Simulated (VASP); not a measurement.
# Li2Pd (P6/mmm) in VASP: notebook

One crystal, Li2Pd, is run at these levels: PBEsol; tasks: single point.

All numbers are computed with VASP 6.6.1; they aren't measurements. Logs are shortened: lines on timing, memory, paths and dates and some standing lists are left out, and cuts for length are marked.

## 1. The structure

Symmetry: P6/mmm, No. 191, hexagonal system. Conventional cell: a = 4.252 Å, b = 4.252 Å, c = 2.676 Å, α = 90.00°, β = 90.00°, γ = 120.00°. Li (site symmetry -6m2) has 5 Li at 2.45 to 2.68 Å and 6 Pd at 2.80 Å as nearest neighbours. Pd (site symmetry 6/mmm) is surrounded by 2 Pd at 2.68 Å and 12 Li at 2.80 Å.

## 2. Single point, PBEsol

Contents of INCAR:

```
SYSTEM = Li2Pd
PREC = Accurate
ENCUT = 520
EDIFF = 1E-6
ISMEAR = 0
SIGMA = 0.1
LREAL = .FALSE.
LASPH = .TRUE.
NELM = 60
ALGO = Normal
ISIF = 2
LWAVE = .FALSE.
LCHARG = .FALSE.
GGA = PS
NBANDS = 15
```

Contents of KPOINTS:

```
Automatic mesh
0
G
  12 12 16
  0 0 0
```

Contents of POSCAR:

```
Li2Pd
1.0
    4.2519267315      0.0000000000      0.0000000000
   -2.1259633657      3.6822765645      0.0000000000
    0.0000000000      0.0000000000      2.6761001597
Li Pd
2 1
Direct
    0.3333333333      0.6666666667      0.5000000000
    0.6666666667      0.3333333333      0.5000000000
    0.0000000000      0.0000000000      0.0000000000
```

Potentials or basis: VASP PAW PBE potentials, release 64 (Li_sv, Pd).

Started as:

```
> cat potpaw_PBE.64/Li_sv/POTCAR potpaw_PBE.64/Pd/POTCAR > POTCAR
> mpirun -np 1 vasp_std > vasp.out
```

OUTCAR:

```text
SYSTEM = Li2Pd
   PREC = Accurate
   ENCUT = 520
   EDIFF = 1E-6
   ISMEAR = 0
   LREAL = .FALSE.
   LASPH = .TRUE.
   NELM = 60
   ISIF = 2
   GGA = PS

 ion  position               nearest neighbor table
   1  0.333  0.667  0.500-   2 2.45   2 2.45   2 2.45   3 2.80   3 2.80   3 2.80   3 2.80   3 2.80
                             3 2.80
   2  0.667  0.333  0.500-   1 2.45   1 2.45   1 2.45   3 2.80   3 2.80   3 2.80   3 2.80   3 2.80
                             3 2.80
   3  0.000  0.000  0.000-   1 2.80   2 2.80   1 2.80   2 2.80   1 2.80   1 2.80   2 2.80   2 2.80
                             2 2.80   2 2.80   1 2.80   1 2.80

  LATTYP: Found a hexagonal cell.
 ALAT       =     4.2519267315
 C/A-ratio  =     0.6293852949

  Lattice vectors:

 A1 = (   4.2519267315,   0.0000000000,   0.0000000000)
 A2 = (  -2.1259633657,   3.6822765645,   0.0000000000)
 A3 = (   0.0000000000,   0.0000000000,   2.6761001597)

Analysis of symmetry for initial positions (statically):
=====================================================================
 Subroutine PRICEL returns:
 Original cell was already a primitive cell.

 Routine SETGRP: Setting up the symmetry group for a
 hexagonal supercell.

 Subroutine GETGRP returns: Found 24 space group operations
 (whereof 24 operations were pure point group operations)
 out of a pool of 24 trial point group operations.

The static configuration has the point symmetry D_6h.

Analysis of symmetry for dynamics (positions and initial velocities):
=====================================================================
 Subroutine PRICEL returns:
 Original cell was already a primitive cell.

 Routine SETGRP: Setting up the symmetry group for a
 hexagonal supercell.

 Subroutine GETGRP returns: Found 24 space group operations
 (whereof 24 operations were pure point group operations)
 out of a pool of 24 trial point group operations.

The dynamic configuration has the point symmetry D_6h.

 Subroutine INISYM returns: Found 24 space group operations
 (whereof 24 operations are pure point group operations),
 and found     1 'primitive' translations

----------------------------------------------------------------------------------------

                                     Primitive cell

  volume of cell :      41.8991

  direct lattice vectors                    reciprocal lattice vectors
     4.251926732  0.000000000  0.000000000     0.235187496  0.135785564  0.000000000
    -2.125963366  3.682276564  0.000000000     0.000000000  0.271571128  0.000000000
     0.000000000  0.000000000  2.676100160     0.000000000  0.000000000  0.373678091

  length of vectors
[... 101 lines left out ...]
   IALGO  =     38    algorithm
   IMIX   =      4    mixing-type and parameters
     AMIX     =   0.40;   BMIX     =  1.00
     AMIX_MAG =   1.60;   BMIX_MAG =  1.00
  volume/ion in A,a.u.               =      13.97        94.25
  Fermi-wavevector in a.u.,A,eV,Ry     =   1.187718  2.244461 19.193383  1.410674
  Thomas-Fermi vector in A             =   2.323863
   LORBIT       =      0    0 simple, 1 ext, 2 COOP (PROOUT), +10 PAW based schemes
   GGA     = PS    functional components
   LHFCALC =     F    Hartree Fock is set to
   AEXX    =    0.0000 exact exchange contribution
   IVDW    =     0    specifies the selected vdW correction
   LEPSILON=     F    determine dielectric tensor
   LRPA    =     F    only Hartree local field effects (RPA)
 non-spin polarized calculation
 Gauss-broadening in eV      SIGMA  =   0.10
  energy-cutoff  :      520.00
  volume of cell :       41.90
 maximum number of plane-waves:      1150
 NGX is ok and might be reduce to    32
   NGX = 15   NGY = 15   NGZ =  9

 number of electron      15.9999980 magnetization

 Free energy of the ion-electron system (eV)
  ---------------------------------------------------
  ext. energy  EPLUGINS =         0.00000000
  ---------------------------------------------------
  free energy    TOTEN  =       -10.89108978 eV

  energy without entropy =      -10.88831621  energy(sigma->0) =      -10.88970299

 E-fermi :   4.4881     XC(G=0):  -9.9558

 val. band max:        4.4744917681   @ k =   0.3333   0.3333   0.3750
 cond. band min:       4.5312914700   @ k =   0.4167   0.0000   0.1875
 fundamental gap:      0.0567997019
 Fermi energy:         4.4881261275

 k-point     1 :       0.0000    0.0000    0.0000
  band No.  band energies     occupation
      1     -40.7103      2.00000
      2     -40.6137      2.00000
      3      -0.7327      2.00000
      4       0.7061      2.00000
      5       1.5029      2.00000
      6       1.5029      2.00000
      7       3.4606      2.00000
      8       3.4606      2.00000
      9       8.4771      0.00000
     10       8.4771      0.00000
     11       9.8985      0.00000
     12       9.8985      0.00000
     13      13.4212      0.00000
     14      14.5834      0.00000
[... 401 lines left out ...]
      2     -40.6331      2.00000
      3      -0.0616      2.00000
      4       1.0387      2.00000
      5       1.6936      2.00000
      6       2.0347      2.00000
      7       3.2223      2.00000
      8       3.2822      2.00000
      9       4.6154      0.07185
     10       5.9774      0.00000
     11      11.2944      0.00000
     12      14.2831      0.00000
     13      15.3228      0.00000
     14      16.8902      0.00000
     15      18.5915      0.00000

 [... further k-points ...]

------------------------ aborting loop because EDIFF is reached ----------------------------------------

  FORCE on cell =-STRESS in cart. coord.  units (eV):
  Direction    XX          YY          ZZ          XY          YZ          ZX
  --------------------------------------------------------------------------------------
  -------------------------------------------------------------------------------------
  Total       -0.4139658     -0.4139658     -0.4168256     -0.0000000      0.0000000     -0.0000000
  in kB      -15.8296219    -15.8296219    -15.9389761     -0.0000000      0.0000000     -0.0000000
  external PRESSURE =     -15.8660733 kB  Pullay stress =       0.0000000 kB

 VOLUME and BASIS-vectors are now :
 -----------------------------------------------------------------------------
  energy-cutoff  :      520.00
  volume of cell :       41.90
      direct lattice vectors                 reciprocal lattice vectors
     4.251926732  0.000000000  0.000000000     0.235187496  0.135785564  0.000000000
    -2.125963366  3.682276564  0.000000000     0.000000000  0.271571128  0.000000000
     0.000000000  0.000000000  2.676100160     0.000000000  0.000000000  0.373678091

 POSITION                                       TOTAL-FORCE (eV/Angst)
 -----------------------------------------------------------------------------------
     -0.00000      2.45485      1.33805         0.000000     -0.000000     -0.000000
      2.12596      1.22743      1.33805        -0.000000      0.000000      0.000000
      0.00000      0.00000      0.00000         0.000000      0.000000      0.000000
 -----------------------------------------------------------------------------------
    total drift:                                0.000000     -0.000000     -0.000000

  FREE ENERGIE OF THE ION-ELECTRON SYSTEM (eV)
  ---------------------------------------------------
  free  energy   TOTEN  =       -10.8910897833 eV

  energy  without entropy=      -10.8883162062  energy(sigma->0) =      -10.88970299
```

stdout:

```text
POSCAR found type information on POSCAR LiPd
 POSCAR found :  2 types and       3 ions
 scaLAPACK will be used
 -----------------------------------------------------------------------------
|                                                                             |
|                                                                             |
|     You enforced a specific xc type in the INCAR file but a different       |
|     I HOPE YOU KNOW WHAT YOU ARE DOING!                                     |
|                                                                             |
 -----------------------------------------------------------------------------

 LDA part: xc-table for (Slater+PW92), standard interpolation
 POSCAR, INCAR and KPOINTS ok, starting setup
 FFT: planning ... GRIDC
 FFT: planning ... GRID_SOFT
 FFT: planning ... GRID
 WAVECAR not read
 entering main loop
```

Run time: 33 s. Hardware: 1 thread of Intel Xeon 6975P-C (Granite Rapids), shared host; peak memory 0.23 GiB.

Results:

```
Free energy            : -10.8911 eV
Band gap on the k mesh : none (metal or under the smearing width)
```

Levels at points of the mesh, in eV from the Fermi level:
```tsv
k point	band 5	band 6	band 7	band 8	band 9	band 10	band 11	band 12
(0.00, 0.00, 0.00)	-2.99	-2.99	-1.03	-1.03	3.99	3.99	5.41	5.41
(0.50, 0.00, 0.00)	-2.23	-1.89	-1.77	-1.10	-1.04	0.70	6.86	12.16
(0.00, 0.00, 0.50)	-3.14	-2.10	-2.10	0.83	1.86	6.62	6.62	7.23
(0.50, 0.00, 0.50)	-2.52	-1.78	-1.12	0.72	1.41	3.93	6.82	7.09
```

Caveat: the cutoff is under 1.25 times the usual one of these potentials, so pressure, stress and relaxed cells hold a basis-set (Pulay) error; the PAW data sets were made with another functional, which shifts forces and pressure a little.

(Part 1 of 2 ends here.)
